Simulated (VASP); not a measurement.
# LaB6: structure and properties in VASP, part 3 of 7

What structure does LaB6 take at this level, and what are its properties? The start is a cell from a database of measured crystal structures.

VASP 6.6.1; PBE with rVV10; plane waves and PAW (La, B).

Still holding for the runs below: This run has no spin polarisation. Its electron count is odd, so without a moment it is a metal by construction.

So far. Step 2 (Relaxing cell and atoms (PBE + rVV10)): It ends with a largest force of 0.005 eV/Å and a pressure of 0.15 GPa. The volume lies -0.7 % from that of the database's start, which holds the thermal and zero-point expansion of its experiment. Step 3 (Single point with fields (PBE + rVV10)): In this run the pressure is 0.15 GPa, small enough to go on.

### Step 4. Bands along the symmetry lines (PBE + rVV10)

Levels along the symmetry lines show where the bands peak and cross; KPOINTS_OPT computes them in the converged potential.

The input, INCAR:

```
SYSTEM = LaB6
PREC = Accurate
ENCUT = 420
EDIFF = 1E-06
NELM = 100
ISMEAR = -1
SIGMA = 0.05
LREAL = .FALSE.
ALGO = Normal
GGA = PE
LUSE_VDW = .TRUE.
IVDW_NL = 2
BPARAM = 10
CPARAM = 0.0093
LASPH = .TRUE.
NBANDS = 32
LORBIT = 11
LWAVE = .FALSE.
LCHARG = .FALSE.
KPAR = 2
```

The input, POSCAR:

```
LaB6
1.0
    4.1473252675      0.0000000000      0.0000000000
    0.0000000000      4.1473252675      0.0000000000
    0.0000000000      0.0000000000      4.1473252675
La B
1 6
Direct
    0.0000000000      0.0000000000      0.0000000000
    0.5000000000      0.5000000000      0.8004891028
    0.5000000000      0.5000000000      0.1995108972
    0.5000000000      0.8004891028      0.5000000000
    0.8004891028      0.5000000000      0.5000000000
    0.5000000000      0.1995108972      0.5000000000
    0.1995108972      0.5000000000      0.5000000000
```

The input, KPOINTS:

```
Automatic mesh
0
Gamma
6 6 6
0 0 0
```

The input, KPOINTS_OPT:

```
Line mode
12
Line-mode
Reciprocal
  0.00000000   0.00000000   0.00000000 GAMMA
  0.00000000   0.50000000   0.00000000 X

  0.00000000   0.50000000   0.00000000 X
  0.50000000   0.50000000   0.00000000 M

  0.50000000   0.50000000   0.00000000 M
  0.00000000   0.00000000   0.00000000 GAMMA

  0.00000000   0.00000000   0.00000000 GAMMA
  0.50000000   0.50000000   0.50000000 R

  0.50000000   0.50000000   0.50000000 R
  0.00000000   0.50000000   0.00000000 X

  0.50000000   0.50000000   0.00000000 M
  0.50000000   0.50000000   0.50000000 R
```

PAW data sets: La and B (PBE family, release 64).

Started as:

```sh
mpirun -np 2 vasp_std
```

The log of the run:

```text
[banner, memory and clock lines left out]
running    2 mpi-ranks, on    1 nodes
 distrk:  each k-point on    1 cores,    2 groups
 distr:  one band on    1 cores,    1 groups

 POSCAR found type information on POSCAR LaB
 POSCAR found :  2 types and       7 ions
 [... a notice as in an earlier step ...]

 LDA part: xc-table for (Slater+PW92), standard interpolation
 POSCAR, INCAR and KPOINTS ok, starting setup
 FFT: planning ... GRIDC
 FFT: planning ... GRID_SOFT
 FFT: planning ... GRID
 WAVECAR not read
 entering main loop
       N       E                     dE             d eps       ncg     rms          rms(c)
Total rVV10 correction in eV:      0.2980908    30.3005447
Total rVV10 correction in eV:      0.2980908    30.3005447
DAV:   1     0.144234540094E+03    0.14423E+03   -0.93709E+03  1568   0.950E+02
DAV:   2    -0.370701247757E+02   -0.18130E+03   -0.15249E+03  1496   0.211E+02
DAV:   3    -0.522807383063E+02   -0.15211E+02   -0.14808E+02  1680   0.661E+01
DAV:   4    -0.531071046117E+02   -0.82637E+00   -0.82353E+00  2216   0.126E+01
DAV:   5    -0.531247340342E+02   -0.17629E-01   -0.17618E-01  1800   0.137E+00    0.910E+00
Total rVV10 correction in eV:      0.3380622    30.3005448
Total rVV10 correction in eV:      0.3380622    30.3005448
DAV:   6    -0.490305106699E+02    0.40942E+01   -0.42880E+00  2048   0.115E+01    0.464E+00
Total rVV10 correction in eV:      0.3667006    30.3005447
Total rVV10 correction in eV:      0.3667006    30.3005447
DAV:   7    -0.486791661346E+02    0.35134E+00   -0.16912E+00  1848   0.577E+00    0.196E+00
Total rVV10 correction in eV:      0.3743103    30.3005447
Total rVV10 correction in eV:      0.3743103    30.3005447
DAV:   8    -0.487165708827E+02   -0.37405E-01   -0.39216E-01  1888   0.640E+00    0.104E+00
Total rVV10 correction in eV:      0.3770043    30.3005447
Total rVV10 correction in eV:      0.3770043    30.3005447
DAV:   9    -0.486683319940E+02    0.48239E-01   -0.41462E-02  1960   0.185E+00    0.568E-01
Total rVV10 correction in eV:      0.3796057    30.3005447
Total rVV10 correction in eV:      0.3796057    30.3005447
DAV:  10    -0.486608459101E+02    0.74861E-02   -0.45482E-02  2016   0.186E+00    0.185E-01
Total rVV10 correction in eV:      0.3802707    30.3005447
Total rVV10 correction in eV:      0.3802707    30.3005447
DAV:  11    -0.486603679752E+02    0.47793E-03   -0.69982E-03  1944   0.440E-01    0.161E-01
Total rVV10 correction in eV:      0.3804925    30.3005447
Total rVV10 correction in eV:      0.3804925    30.3005447
DAV:  12    -0.486601052962E+02    0.26268E-03   -0.18280E-04  2024   0.999E-02    0.106E-01
Total rVV10 correction in eV:      0.3804760    30.3005447
Total rVV10 correction in eV:      0.3804760    30.3005447
DAV:  13    -0.486593124330E+02    0.79286E-03   -0.16072E-03  1976   0.392E-01    0.252E-02
Total rVV10 correction in eV:      0.3804388    30.3005447
Total rVV10 correction in eV:      0.3804388    30.3005447
DAV:  14    -0.486593253658E+02   -0.12933E-04   -0.23411E-04  1944   0.759E-02    0.234E-02
Total rVV10 correction in eV:      0.3804164    30.3005447
Total rVV10 correction in eV:      0.3804164    30.3005447
DAV:  15    -0.486593240757E+02    0.12901E-05   -0.29946E-06  1920   0.867E-03    0.160E-02
Total rVV10 correction in eV:      0.3803851    30.3005447
Total rVV10 correction in eV:      0.3803851    30.3005447
DAV:  16    -0.486593194363E+02    0.46394E-05   -0.92638E-06  1896   0.300E-02    0.643E-03
Total rVV10 correction in eV:      0.3803753    30.3005447
Total rVV10 correction in eV:      0.3803753    30.3005447
DAV:  17    -0.486593193902E+02    0.46109E-07   -0.17735E-06  1680   0.674E-03
Total rVV10 correction in eV:      0.3803979    30.3005447
Total rVV10 correction in eV:      0.3803979    30.3005447
Total rVV10 correction in eV:      0.3803921    30.3005447
Total rVV10 correction in eV:      0.3803921    30.3005447
   1 F= -.48659319E+02 E0= -.48654697E+02  d E =-.924471E-02
 Start KPOINTS_OPT (optional k-point list driver)
k-point batch [1-20\72]
       N       E                     dE             ncg
DAV:   1     0.239667813085E+04   -0.59045E+04     1560
DAV:   2    -0.804112721971E+03   -0.32008E+04     1416
DAV:   3    -0.109174099054E+04   -0.28763E+03     1640
DAV:   4    -0.110878636251E+04   -0.17045E+02     1936
DAV:   5    -0.110919385127E+04   -0.40749E+00     1920
DAV:   6    -0.110920386006E+04   -0.10009E-01     1928
DAV:   7    -0.110920394275E+04   -0.82692E-04     1880
DAV:   8    -0.110920394615E+04   -0.34016E-05     1392
DAV:   9    -0.110920394626E+04   -0.10902E-06     1112
[...]
k-point batch [61-72\72]
       N       E                     dE             ncg
DAV:   1     0.723902142089E+04   -0.92965E+04      928
DAV:   2     0.529895467212E+04   -0.19401E+04      840
DAV:   3     0.510491240864E+04   -0.19404E+03      936
DAV:   4     0.509324991663E+04   -0.11662E+02     1312
DAV:   5     0.509306354312E+04   -0.18637E+00     1056
DAV:   6     0.509305231109E+04   -0.11232E-01     1248
DAV:   7     0.509305220383E+04   -0.10726E-03     1024
DAV:   8     0.509305219795E+04   -0.58790E-05     1104
DAV:   9     0.509305219785E+04   -0.10547E-06      672
```

Run time: 99 s. Hardware: 2 MPI ranks of AMD EPYC 7R43, shared host; peak memory 0.52 GiB.

OUTCAR, selected parts (step 4):

```text
The static configuration has the point symmetry O_h .

 Found     20 irreducible k-points:

   k-points           NKPTS =     20   k-points in BZ     NKDIM =     20   number of bands    NBANDS=     32

   NELECT =      29.0000    total number of electrons

 E-fermi :   8.6224

 k-point     1 :       0.0000    0.0000    0.0000
  band No.  band energies     occupation
    ...
     10       1.6307      2.00000
     11       1.6307      2.00000
     12       6.7563      2.00000
     13       6.7563      2.00000
     14       6.7563      2.00000
     15       8.8215      0.03661
     16       8.8215      0.03661
     17       8.8215      0.03661
     18      10.1098      0.00000
     19      10.1098      0.00000
    ...

 k-point     2 :       0.1667    0.0000    0.0000
  band No.  band energies     occupation
    ...
     11       2.9855      2.00000
     12       6.1116      2.00000
     13       6.1116      2.00000
     14       6.8434      2.00000
     15       7.7803      2.00000
     16       9.5346      0.00000
     17       9.5346      0.00000
     18      10.1818      0.00000
     19      10.5154      0.00000
     20      10.5613      0.00000
    ...

  Total        0.0728521      0.0728521      0.0728521      0.0000000     -0.0000000      0.0000000
  in kB        1.6362456      1.6362456      1.6362456      0.0000000     -0.0000000      0.0000000
  external PRESSURE =       1.6362456 kB  Pullay stress =       0.0000000 kB

 POSITION                                       TOTAL-FORCE (eV/Angst)
 -----------------------------------------------------------------------------------
      0.00000      0.00000      0.00000         0.000000     -0.000000     -0.000000
      2.07366      2.07366      3.31989         0.000000     -0.000000      0.006492
      2.07366      2.07366      0.82744        -0.000000     -0.000000     -0.006492
      2.07366      3.31989      2.07366        -0.000000      0.006492     -0.000000
      3.31989      2.07366      2.07366         0.006492     -0.000000     -0.000000
      2.07366      0.82744      2.07366         0.000000     -0.006492      0.000000
      0.82744      2.07366      2.07366        -0.006492     -0.000000      0.000000
 -----------------------------------------------------------------------------------
    total drift:                                0.000000      0.000000      0.000000

  FREE ENERGIE OF THE ION-ELECTRON SYSTEM (eV)
  ---------------------------------------------------
  free  energy   TOTEN  =       -48.6593193902 eV

  energy  without entropy=      -48.6500746846  energy(sigma->0) =      -48.65469704

[... 8 parts as in an earlier step ...]

[... 5 further parts left out ...]
```

Spin-orbit coupling is off here; with elements this heavy it splits and shifts levels by tenths of an eV or more.

This step gave:

- bands: 32
- Fermi energy: 8.622 eV
- pressure: 0.1636 GPa

Electronic bands along the path, in eV, zero at the Fermi level; # counts the bands kept:

| point | #6 | #7 | #8 | #9 | #10 | #11 | #12 | #13 |
| --- | --- | --- | --- | --- | --- | --- | --- | --- |
| Γ | -6.99 | -1.87 | -1.87 | -1.87 | 0.20 | 0.20 | 0.20 | 1.49 |
| 0.45 of the way | -5.01 | -2.82 | -2.82 | -1.71 | -1.33 | 1.20 | 1.20 | 1.58 |
| X | -3.47 | -3.47 | -3.20 | -2.52 | -1.48 | 1.48 | 1.57 | 1.57 |
| 0.45 of the way | -4.73 | -3.95 | -3.05 | -2.96 | -1.04 | 1.10 | 1.93 | 1.95 |
| M | -4.47 | -4.47 | -2.90 | -2.90 | 1.02 | 1.02 | 1.97 | 2.00 |
| 0.45 of the way | -4.46 | -4.21 | -3.75 | -2.65 | -0.02 | 0.11 | 1.86 | 1.86 |
| Γ | -6.99 | -1.87 | -1.87 | -1.87 | 0.20 | 0.20 | 0.20 | 1.49 |
| 0.45 of the way | -4.56 | -4.01 | -4.01 | -3.27 | 0.95 | 0.95 | 0.95 | 1.89 |
| R | -4.73 | -2.40 | -2.40 | -2.40 | 1.49 | 1.78 | 1.78 | 1.78 |
| 0.45 of the way | -4.57 | -3.77 | -3.49 | -2.67 | 0.72 | 1.60 | 1.69 | 1.85 |
| X | -3.47 | -3.47 | -3.20 | -2.52 | -1.48 | 1.48 | 1.57 | 1.57 |
| jump to M | -4.47 | -4.47 | -2.90 | -2.90 | 1.02 | 1.02 | 1.97 | 2.00 |
| 0.55 of the way | -4.68 | -3.91 | -2.51 | -2.51 | 1.53 | 1.53 | 1.80 | 1.82 |
| R | -4.73 | -2.40 | -2.40 | -2.40 | 1.49 | 1.78 | 1.78 | 1.78 |

Of the projections kept (La, B), the largest for each band there; the rest of the weight can lie on other orbitals:

| point | #6 | #7 | #8 | #9 | #10 | #11 | #12 | #13 |
| --- | --- | --- | --- | --- | --- | --- | --- | --- |
| Γ | B 0.93 | B 0.84 | B 0.84 | B 0.84 | La 0.57 | La 0.57 | La 0.57 | La 0.72 |
| X | B 0.90 | B 0.90 | B 0.97 | La 0.59 | B 0.88 | La 0.98 | B 0.54 | B 0.54 |
| M | B 0.82 | B 0.82 | B 0.97 | B 0.97 | La 0.79 | La 0.79 | La 1.00 | La 0.97 |
| Γ | B 0.93 | B 0.84 | B 0.84 | B 0.84 | La 0.57 | La 0.57 | La 0.57 | La 0.72 |
| R | B 0.85 | B 1.00 | B 1.00 | B 1.00 | La 0.94 | La 0.98 | La 0.98 | La 0.98 |
| X | B 0.90 | B 0.90 | B 0.97 | La 0.59 | B 0.88 | La 0.98 | B 0.54 | B 0.54 |

There is no gap at this level.

### Step 5. Total and projected DOS (PBE + rVV10)

A density of states needs more k-points than a total energy; ISMEAR = -5 takes tetrahedra, and LORBIT projects the states on the PAW spheres. The mesh is finer than in the run before.

Edit INCAR of step 4 so:

```diff
@@ -5,3 +5,3 @@
 NELM = 100
-ISMEAR = -1
+ISMEAR = -5
 SIGMA = 0.05
@@ -20 +20,2 @@
 KPAR = 2
+NEDOS = 2001
```

POSCAR is that of step 4.

The input, KPOINTS:

```
Automatic mesh
0
Gamma
8 8 8
0 0 0
```

Started as:

```sh
mpirun -np 2 vasp_std
```

The log of the run:

```text
[... set-up lines as in an earlier step ...]
 entering main loop
       N       E                     dE             d eps       ncg     rms          rms(c)
Total rVV10 correction in eV:      0.2980908    30.3005447
Total rVV10 correction in eV:      0.2980908    30.3005447
DAV:   1     0.147253939691E+03    0.14725E+03   -0.94762E+03  2664   0.966E+02
DAV:   2    -0.362037135763E+02   -0.18346E+03   -0.15488E+03  2552   0.206E+02
DAV:   3    -0.522175773279E+02   -0.16014E+02   -0.15585E+02  2856   0.675E+01
DAV:   4    -0.530951020762E+02   -0.87752E+00   -0.87217E+00  3768   0.133E+01
DAV:   5    -0.531129962859E+02   -0.17894E-01   -0.17859E-01  3168   0.151E+00    0.909E+00
Total rVV10 correction in eV:      0.3380319    30.3005448
Total rVV10 correction in eV:      0.3380319    30.3005448
DAV:   6    -0.490291730385E+02    0.40838E+01   -0.42737E+00  3552   0.115E+01    0.464E+00
Total rVV10 correction in eV:      0.3666516    30.3005447
Total rVV10 correction in eV:      0.3666516    30.3005447
DAV:   7    -0.486814000979E+02    0.34777E+00   -0.17101E+00  3248   0.582E+00    0.196E+00
Total rVV10 correction in eV:      0.3741617    30.3005447
Total rVV10 correction in eV:      0.3741617    30.3005447
DAV:   8    -0.487194036324E+02   -0.38004E-01   -0.40652E-01  3368   0.636E+00    0.103E+00
Total rVV10 correction in eV:      0.3769166    30.3005447
Total rVV10 correction in eV:      0.3769166    30.3005447
DAV:   9    -0.486713487934E+02    0.48055E-01   -0.42000E-02  3528   0.187E+00    0.546E-01
Total rVV10 correction in eV:      0.3794742    30.3005447
Total rVV10 correction in eV:      0.3794742    30.3005447
DAV:  10    -0.486646789277E+02    0.66699E-02   -0.41933E-02  3496   0.180E+00    0.177E-01
Total rVV10 correction in eV:      0.3800900    30.3005447
Total rVV10 correction in eV:      0.3800900    30.3005447
DAV:  11    -0.486642299248E+02    0.44900E-03   -0.66981E-03  3440   0.422E-01    0.155E-01
Total rVV10 correction in eV:      0.3802895    30.3005447
Total rVV10 correction in eV:      0.3802895    30.3005447
DAV:  12    -0.486640040996E+02    0.22583E-03   -0.15334E-04  3536   0.937E-02    0.105E-01
Total rVV10 correction in eV:      0.3802642    30.3005447
Total rVV10 correction in eV:      0.3802642    30.3005447
DAV:  13    -0.486632037758E+02    0.80032E-03   -0.15914E-03  3528   0.385E-01    0.236E-02
Total rVV10 correction in eV:      0.3802328    30.3005447
Total rVV10 correction in eV:      0.3802328    30.3005447
DAV:  14    -0.486632152840E+02   -0.11508E-04   -0.21738E-04  3384   0.750E-02    0.214E-02
Total rVV10 correction in eV:      0.3802165    30.3005447
Total rVV10 correction in eV:      0.3802165    30.3005447
DAV:  15    -0.486632148195E+02    0.46448E-06   -0.34322E-06  3080   0.820E-03
Total rVV10 correction in eV:      0.3802263    30.3005447
Total rVV10 correction in eV:      0.3802263    30.3005447
Total rVV10 correction in eV:      0.3802031    30.3005447
Total rVV10 correction in eV:      0.3802031    30.3005447
   1 F= -.48663215E+02 E0= -.48663215E+02  d E =0.000000E+00
 -----------------------------------------------------------------------------
|                                                                             |
|           W    W    AA    RRRRR   N    N  II  N    N   GGGG   !!!           |
|           W    W   A  A   R    R  NN   N  II  NN   N  G    G  !!!           |
|           W    W  A    A  R    R  N N  N  II  N N  N  G       !!!           |
|           W WW W  AAAAAA  RRRRR   N  N N  II  N  N N  G  GGG   !            |
|           WW  WW  A    A  R   R   N   NN  II  N   NN  G    G                |
|           W    W  A    A  R    R  N    N  II  N    N   GGGG   !!!           |
|                                                                             |
|     Tetrahedron method does not include variations of the Fermi             |
|     occupations, so forces and stress will be inaccurate. We suggest        |
|     using a different smearing scheme ISMEAR = 1 or 2 for metals in         |
|     relaxations.                                                            |
|                                                                             |
 -----------------------------------------------------------------------------
```

It took 71 s on 2 MPI ranks; peak memory 0.51 GiB.

From OUTCAR (step 5):

```text
   k-points           NKPTS =     35   k-points in BZ     NKDIM =     35   number of bands    NBANDS=     32

   NELECT =      29.0000    total number of electrons

 E-fermi :   8.5874

 k-point     1 :       0.0000    0.0000    0.0000
  band No.  band energies     occupation
    ...
     11       1.6296      2.00000
     12       6.7540      2.00000
     13       6.7540      2.00000
     14       6.7540      2.00000
     15       8.8209      0.57820
     16       8.8209      0.00000
     17       8.8209      0.00000
     18      10.1108      0.00000
     19      10.1108      0.00000
     20      10.4809      0.00000
    ...

  Total        0.0293910      0.0293910      0.0293910     -0.0000000     -0.0000000     -0.0000000
  in kB        0.6601177      0.6601177      0.6601177     -0.0000000     -0.0000000     -0.0000000
  external PRESSURE =       0.6601177 kB  Pullay stress =       0.0000000 kB

 POSITION                                       TOTAL-FORCE (eV/Angst)
 -----------------------------------------------------------------------------------
      0.00000      0.00000      0.00000         0.000000      0.000000     -0.000000
      2.07366      2.07366      3.31989         0.000000      0.000000      0.017862
      2.07366      2.07366      0.82744         0.000000     -0.000000     -0.017862
      2.07366      3.31989      2.07366         0.000000      0.017862      0.000000
      3.31989      2.07366      2.07366         0.017862      0.000000     -0.000000
      2.07366      0.82744      2.07366         0.000000     -0.017862      0.000000
      0.82744      2.07366      2.07366        -0.017862     -0.000000      0.000000
 -----------------------------------------------------------------------------------
    total drift:                                0.000000      0.000000      0.000000

  FREE ENERGIE OF THE ION-ELECTRON SYSTEM (eV)
  ---------------------------------------------------
  free  energy   TOTEN  =       -48.6632148195 eV

  energy  without entropy=      -48.6632148195  energy(sigma->0) =      -48.66321482

[... 6 parts as in an earlier step ...]

[... 10 further parts left out ...]
```

With tetrahedra the forces and stress of a metal are not exact derivatives of the energy.

This step gave:

```
SCF cycles             : 15
irreducible k-points   : 35
Fermi energy           : 8.587 eV
pressure               : 0.06601 GPa
DOS at the Fermi level : 0.8695 states/eV/cell
```

The density of states has structure finer than the step of the table below, so its rows give means over 0.5 eV, whole bins alone (the curve runs from -12.0 to 2.05 eV). Peaks (eV: height): total -4.44: 8.27, 2.00: 45.1; La f 2.00: 41.6; B p -4.68: 1.80, -4.44: 4.05, -4.04: 2.66, -2.95: 2.74; La d -4.44: 0.297, -4.07: 0.258, 0.98: 0.223, 2.00: 0.714.

States under -12.0 eV and over 2.1 eV are left out. Table of density of states by energy, zero at the Fermi level; means over each step; values in states/eV/cell:

| energy (eV) | total | La f | B p | La d |
| --- | --- | --- | --- | --- |
| -11.0 | 0 | 0 | 0 | 0 |
| -10.5 | 0.217 | 0 | 0.0367 | 0.00131 |
| -10.0 | 1.79 | 0.00145 | 0.302 | 0.0200 |
| -9.5 | 3.18 | 0.00458 | 0.566 | 0.0414 |
| -9.0 | 2.01 | 0.00445 | 0.419 | 0.0291 |
| -8.5 | 1.71 | 0.00434 | 0.426 | 0.0268 |
| -8.0 | 1.69 | 0.00439 | 0.527 | 0.0281 |
| -7.5 | 1.30 | 0.00332 | 0.448 | 0.0260 |
| -7.0 | 0.784 | 0.00206 | 0.337 | 0.0147 |
| -6.5 | 1.31 | 0.00438 | 0.576 | 0.0301 |
| -6.0 | 1.53 | 0.00745 | 0.670 | 0.0430 |
| -5.5 | 2.14 | 0.0114 | 0.946 | 0.0659 |
| -5.0 | 2.13 | 0.0132 | 0.966 | 0.0641 |
| -4.5 | 3.77 | 0.0225 | 1.84 | 0.130 |
| -4.0 | 3.22 | 0.0305 | 1.57 | 0.144 |
| -3.5 | 3.06 | 0.0382 | 1.67 | 0.116 |
| -3.0 | 3.77 | 0.0569 | 2.33 | 0.0743 |
| -2.5 | 1.57 | 0.0325 | 0.943 | 0.0375 |
| -2.0 | 0.816 | 0.0260 | 0.407 | 0.0361 |
| -1.5 | 0.365 | 0.0192 | 0.106 | 0.0576 |
| -1.0 | 0.458 | 0.0378 | 0.108 | 0.0803 |
| -0.5 | 0.726 | 0.0947 | 0.162 | 0.116 |
| 0.0 | 0.870 | 0.169 | 0.183 | 0.123 |
| 0.5 | 1.30 | 0.371 | 0.252 | 0.154 |
| 1.0 | 2.70 | 1.19 | 0.408 | 0.216 |
| 1.5 | 3.69 | 2.42 | 0.328 | 0.187 |

The finer mesh and the other smearing move the Fermi level by -0.04 eV from the 6×6×6 run, a small shift, which tests the Fermi level alone. Of the states within 0.3 eV of the Fermi level, the largest shares in the PAW spheres are B p 21 %, La f 20 % and La d 14 %. The rest lies in smaller channels or between the spheres.

[end of part 3 of 7]

[Lines on the potential files, build, host, timing and source positions are cut from VASP's logs without a mark.]

[Logs are printed without paths, hosts, clocks, repeated set-up lines and the standing remarks that a program may print on its own settings, such as how far it seeks lower states.]

[Hosts, paths, dates, database ids (printed as entryN), source tags and the programs' standing remarks are cut or masked in the printed files.]

[A measured line is paired with the nearest computed mode of its activity, which favours agreement.]

[In band tables of VASP the shares of atoms and orbitals are scaled to a sum of 1 inside the atoms' spheres.]
